Bismuth is a stack of buckled honeycomb bilayers. Each atom has three neighbours at 3.06 Å in its own bilayer and three at 3.52 Å in the next, so the crystal is a distorted relative of the simple cubic lattice. The longer contacts are neither proper covalent bonds nor pure van der Waals contacts, and density functionals disagree about them.

## What was measured

"Exceptional electronic transport and quantum oscillations in thin bismuth crystals grown inside van der Waals materials" (2022, arXiv:2211.07681) describes crystals solidified between flakes of hexagonal boron nitride. Diffraction shows the bilayers lying parallel to the substrate. Atomic force microscopy gives an average terrace step of 3.9 ± 0.4 Å, which the paper identifies with one bilayer. Neighbouring terraces end in the same kind of surface, so the step should equal the layer repeat inside the crystal, $c/3$.

Raman spectra at room temperature show two peaks, assigned by comparison with bulk bismuth to the only Eg and the only A1g mode of this structure. Sample M91 shows no oxide peaks; M70 contains some oxide, and the paper's text does not count it among the encapsulated stacks, though a figure caption does. No uncertainty is stated for the peak positions. The bulk values, 71 and 98 cm⁻¹, are taken from earlier experiments.

## Plan

The step needs only a relaxed cell. LDA is expected to pull the bilayers too close and PBE to leave them too far apart. PBEsol should fall between, PBE+D3(BJ) adds the missing dispersion attraction, and r2SCAN, a dearer meta-GGA, should recover part of it unaided. The two relaxations in PBE+D3(BJ) took 8.6 minutes of CPU time on one Xeon 6975P-C process, those in r2SCAN 78 minutes on a Xeon Platinum 8488C; the processors differ, so the ratio is only rough.

The Raman modes need force constants, obtained by displacing atoms in a relaxed cell. Phonons are available in LDA and PBE+D3(BJ). Those planned in PBE, r2SCAN and rev-vdW-DF2 did not finish in time, nor did relaxations in optB86b-vdW, rev-vdW-DF2 and r2SCAN+rVV10.

All calculations were done with VASP for an infinite crystal with static nuclei. The results stand beside the measurements here:

| quantity | level | computed | measured | computed − measured | CPU time in min (processor) |
| --- | --- | --- | --- | --- | --- |
| Bilayer step height (layer repeat) (Å) | PBE, coarse k mesh, 300 eV | 3.974 | 3.9 ± 0.4 | +0.074 (+1.9 %) | – |
|  | LDA | 3.827 |  | −0.073 (−1.9 %) | – |
|  | PBE | 4.037 |  | +0.137 (+3.5 %) | – |
|  | PBE+D3(BJ) | 3.879 |  | −0.021 (−0.5 %) | – |
|  | PBEsol | 3.874 |  | −0.026 (−0.7 %) | – |
|  | r2SCAN | 4.115 |  | +0.215 (+5.5 %) | – |
| Eg Raman mode, sample M70; Eg Raman mode, sample M91; Eg Raman mode, bulk (cm⁻¹) | LDA | 61.8 | 71.9; 70.3; 71 | −10.1 (−14.0 %); −8.5 (−12.0 %); −9.2 (−12.9 %) | 120 (EPYC 9R45) |
|  | PBE+D3(BJ) | 65.3 |  | −6.6 (−9.2 %); −5.0 (−7.1 %); −5.7 (−8.0 %) | 170 (Xeon 6975P) |
| A1g Raman mode, sample M70; A1g Raman mode, sample M91; A1g Raman mode, bulk (cm⁻¹) | LDA | 96.7 | 98.6; 97.3; 98 | −1.9 (−1.9 %); −0.6 (−0.6 %); −1.3 (−1.3 %) | 120 (EPYC 9R45) |
|  | PBE+D3(BJ) | 98.0 |  | −0.6 (−0.6 %); +0.7 (+0.8 %); 0.0 | 170 (Xeon 6975P) |

## The phonon runs

The PBE+D3(BJ) run first relaxes the cell again (`ISIF = 3`) on an 18×18×18 mesh, then displaces the atoms by 0.015 Å (`IBRION = 6`). Each starting lattice vector climbs by one bilayer, so the third column of the POSCAR shows the tabled repeat, 3.879 Å. Nothing in the input switches on spin–orbit coupling.

The input:

```
=== INCAR.step1 ===
SYSTEM = Bi
ALGO     = Fast           ! electronic algorithm
EDIFF    = 1E-8           ! SCF threshold, eV
EDIFFG   = -0.002         ! ionic threshold
ENCUT    = 600            ! plane-wave cutoff, eV
GGA      = PE             ! functional
IBRION   = 2              ! ionic algorithm
ISIF     = 3              ! what is computed and relaxed
ISMEAR   = 1              ! smearing method
IVDW     = 12             ! dispersion correction
KPAR     = 2
LASPH    = .True.         ! aspherical terms in the spheres
LCHARG   = .False.        ! write CHGCAR
LREAL    = .False.        ! projectors in reciprocal space
LWAVE    = .False.        ! write WAVECAR
NELM     = 80             ! most SCF steps
NSW      = 40             ! ionic steps
PREC     = Accurate       ! precision mode
SIGMA    = 0.2            ! smearing width, eV
=== INCAR.step2 ===
SYSTEM = Bi
ALGO     = Fast           ! electronic algorithm
EDIFF    = 1E-8           ! SCF threshold, eV
ENCUT    = 600            ! plane-wave cutoff, eV
GGA      = PE             ! functional
IBRION   = 6              ! ionic algorithm
ISIF     = 2              ! what is computed and relaxed
ISMEAR   = 1              ! smearing method
IVDW     = 12             ! dispersion correction
KPAR     = 2
LASPH    = .True.         ! aspherical terms in the spheres
LCHARG   = .False.        ! write CHGCAR
LREAL    = .False.        ! projectors in reciprocal space
LWAVE    = .False.        ! write WAVECAR
NELM     = 80             ! most SCF steps
NFREE    = 2
NSW      = 1              ! ionic steps
POTIM    = 0.015          ! step
PREC     = Accurate       ! precision mode
SIGMA    = 0.2            ! smearing width, eV
=== KPOINTS ===
k-points
0
Gamma
  18 18 18
  0 0 0
=== POSCAR at the start ===
Bi
1.0
    2.2678634712      1.3093515856      3.8789517420
   -2.2678634712      1.3093515856      3.8789517420
    0.0000000000     -2.6187031713      3.8789517420
  Bi
     2
Direct
     0.2370653634533047    0.2370653634533047    0.2370653634533047
     0.7629346365466952    0.7629346365466952    0.7629346365466952
=== PAW datasets ===
Bi_d (PBE set)
[the cell comes from an earlier relaxation]
```

Run as:

```
cp INCAR.step1 INCAR
mpirun -np 2 vasp_std > vasp.out
cp CONTCAR POSCAR
cp INCAR.step2 INCAR
mpirun -np 2 vasp_std > vasp.out
```

What it prints ([...] marks what is left out):

```
--- OSZICAR ---
[last line of the first step]
   5 F= -.86644383E+01 E0= -.86653534E+01  d E =-.316285E-04
--- OUTCAR ---
 Subroutine INISYM returns: Found 12 space group operations
 Found    580 irreducible k-points:
[...]
   1 f  =    2.939426 THz    18.468957 2PiTHz   98.048689 cm-1    12.156483 meV
   2 f  =    1.958095 THz    12.303075 2PiTHz   65.315026 cm-1     8.098027 meV
   3 f  =    1.958095 THz    12.303075 2PiTHz   65.315026 cm-1     8.098027 meV
   4 f  =    0.000000 THz     0.000000 2PiTHz    0.000001 cm-1     0.000000 meV
   5 f  =    0.000000 THz     0.000000 2PiTHz    0.000001 cm-1     0.000000 meV
   6 f/i=    0.000000 THz     0.000000 2PiTHz    0.000001 cm-1     0.000000 meV
```

The run used 87 min of wall time (2.9 h of CPU time) on 2 MPI ranks of Intel Xeon 6975P-C (Granite Rapids), shared host; peak memory 5.5 GiB.

The frequencies are in the cm-1 column. The single line at the top is A1g, the equal pair below it is Eg, and the three zeros are rigid translations.

The LDA run changes the functional, dataset, starting cell and electronic algorithm, and drops the dispersion term.

The input, as changes against the previous one (- removed, + added):

```diff
-INCAR.step1: ALGO = Fast
+INCAR.step1: ALGO = Normal
-INCAR.step1: GGA = PE
+INCAR.step1: GGA = CA
-INCAR.step1: IVDW = 12
-INCAR.step2: ALGO = Fast
+INCAR.step2: ALGO = Normal
-INCAR.step2: GGA = PE
+INCAR.step2: GGA = CA
-INCAR.step2: IVDW = 12
-POSCAR: 2.26786 1.30935 3.87895
-POSCAR: -2.26786 1.30935 3.87895
-POSCAR: 0.00000 -2.61870 3.87895
+POSCAR: 2.25058 1.29937 3.82678
+POSCAR: -2.25058 1.29937 3.82678
+POSCAR: -0.00000 -2.59875 3.82678
-POSCAR: 0.23707 0.23707 0.23707
-POSCAR: 0.76293 0.76293 0.76293
-PAW: Bi_d (PBE set)
+POSCAR: 0.23723 0.23723 0.23723
+POSCAR: 0.76277 0.76277 0.76277
+PAW: Bi_d (LDA set)
```

Command:

```
cp INCAR.step1 INCAR
mpirun -np 2 vasp_std > vasp.out
cp CONTCAR POSCAR
cp INCAR.step2 INCAR
mpirun -np 2 vasp_std > vasp.out
```

Output ([...] marks what is left out):

```
--- OSZICAR ---
[last line of the first step]
   9 F= -.91205006E+01 E0= -.91214129E+01  d E =-.621908E-06
--- OUTCAR ---
 Subroutine INISYM returns: Found 12 space group operations
 Found    580 irreducible k-points:
   k-points           NKPTS =    580   k-points in BZ     NKDIM =    580   number of bands    NBANDS=     19
[...]
   1 f  =    2.900145 THz    18.222151 2PiTHz   96.738438 cm-1    11.994032 meV
   2 f  =    1.853931 THz    11.648591 2PiTHz   61.840479 cm-1     7.667239 meV
   3 f  =    1.853931 THz    11.648591 2PiTHz   61.840479 cm-1     7.667239 meV
   4 f  =    0.000000 THz     0.000000 2PiTHz    0.000001 cm-1     0.000000 meV
   5 f  =    0.000000 THz     0.000000 2PiTHz    0.000001 cm-1     0.000000 meV
   6 f  =    0.000000 THz     0.000000 2PiTHz    0.000000 cm-1     0.000000 meV
```

It took 61 min of wall time (2 h of CPU time) on 2 MPI ranks of AMD EPYC 9R45 (Zen 5), shared host; peak memory 5.2 GiB.

## The step height

Every level falls within the printed uncertainty, so the microscope confirms the bilayer but cannot choose between functionals. It would not exclude the paper's own relaxed 12-bilayer film either: that calculation, in PBE with D3 dispersion, gives an average repeat of about 3.63 Å, against 3.92 Å in its bulk cell. Why the film contracts so much is unclear.

A sharper test is the measured cell from which the first relaxations started, a database entry recorded near 78 K and trusted here to about 1 %. A third of its $c$ of 11.81 Å is the repeat to compare with. PBE+D3(BJ) and PBEsol lie 1.5 and 1.6 % below this, LDA 2.8 % below, PBE 2.5 % above and r2SCAN 4.5 % above. Nearly all the disagreement sits between the bilayers: the gap ranges from 2.207 to 2.508 Å, while the thickness of a bilayer stays at about 1.6 Å at every level.

The r2SCAN result is unexpected, since this functional usually binds layers more tightly than PBE. Its residual pressure is negligible, so an unfinished relaxation is not to blame. Its short bonds are shorter than PBE's and its long ones longer, which suggests an exaggerated distortion, but a fault of the run cannot be ruled out.

The coarse PBE run comes within 1 % of the cold repeat, probably by accident: its $a$ is 1.7 % longer than in the same cold cell. The paper's electron microscopy and diffraction do give a long $a$ for the molded crystals, 4.59 and 4.62 Å, but no error is stated, and the authors regard both values as close to the bulk 4.54 Å. The coarse run differs from the other PBE run in mesh, cutoff and dataset, which together move the repeat by 0.063 Å; its mesh even misses the band overlap and shows a gap of 0.31 eV. At the finer settings (10×10×10 mesh, 0.1 eV smearing, 600 eV), mesh and smearing may still account for some tenths of a per cent in so soft a cell. The paper's bulk repeat, whose origin it does not spell out, is also about 1 % longer than the one found here with PBE+D3(BJ), and none of the cells here includes spin–orbit coupling, so small differences between levels carry little weight.

## The Raman modes

A1g agrees well: LDA is 0.6 to 1.9 cm⁻¹ low, and PBE+D3(BJ) is within about 0.7 cm⁻¹ of all three values. The two samples themselves differ by 1.3 cm⁻¹, so this mode does not separate the levels.

Eg is too low everywhere, by 8.5 to 10.1 cm⁻¹ in LDA and 5.0 to 6.6 cm⁻¹ in PBE+D3(BJ). The measurement is an unlikely culprit. Both samples and the bulk value agree within 1.6 cm⁻¹, and a calibration error of the size needed would have spoiled A1g too.

Two omissions make matters worse. Warming typically lowers optical modes by 1 to 3 %, and in soft bismuth, from memory, by more, so a static calculation should lie above the room-temperature peaks. Spectra were taken at 4.4 K too, but the paper's text lists no peak positions from them that would give the size of this shift. Theory also expects spin–orbit coupling, strong in bismuth, to soften these modes markedly, from memory by more than warming does. Including either would deepen the Eg miss and disturb the agreement for A1g.

The relaxed geometry acts in the opposite direction. In the measured cell the long bonds exceed the short ones by about 15 %, but by only about 11 % in LDA and about 12 % in PBE+D3(BJ) and PBEsol; PBE gives about 15 % and r2SCAN about 18 %. Both phonon calculations therefore started from too weak a distortion, which should soften the modes. Each relaxed its cell once more before displacing the atoms, which moved the repeat by less than 0.01 Å and left the distortion in PBE+D3(BJ) as weak as before. The smearing of 0.2 eV, wide for a semimetal, may add to this.

Such softening ought to reach A1g as well, so its agreement is probably a cancellation. For the same cause to explain Eg, that mode must be the more sensitive one. This is not obvious, since it is A1g that moves the atoms along the distortion itself. The runs give only a weak hint: from LDA to PBE+D3(BJ), whose volume error is smaller (−1.5 % against −4.3 %), Eg rises by 5.6 % and A1g by only 1.4 %. But functional and cell change together there, and the ratio of long to short bonds hardly moves, so the cause of the Eg miss remains unproven. PBE+D3(BJ) phonons in the measured cell, with narrower smearing and with and without spin–orbit coupling, would separate these effects.
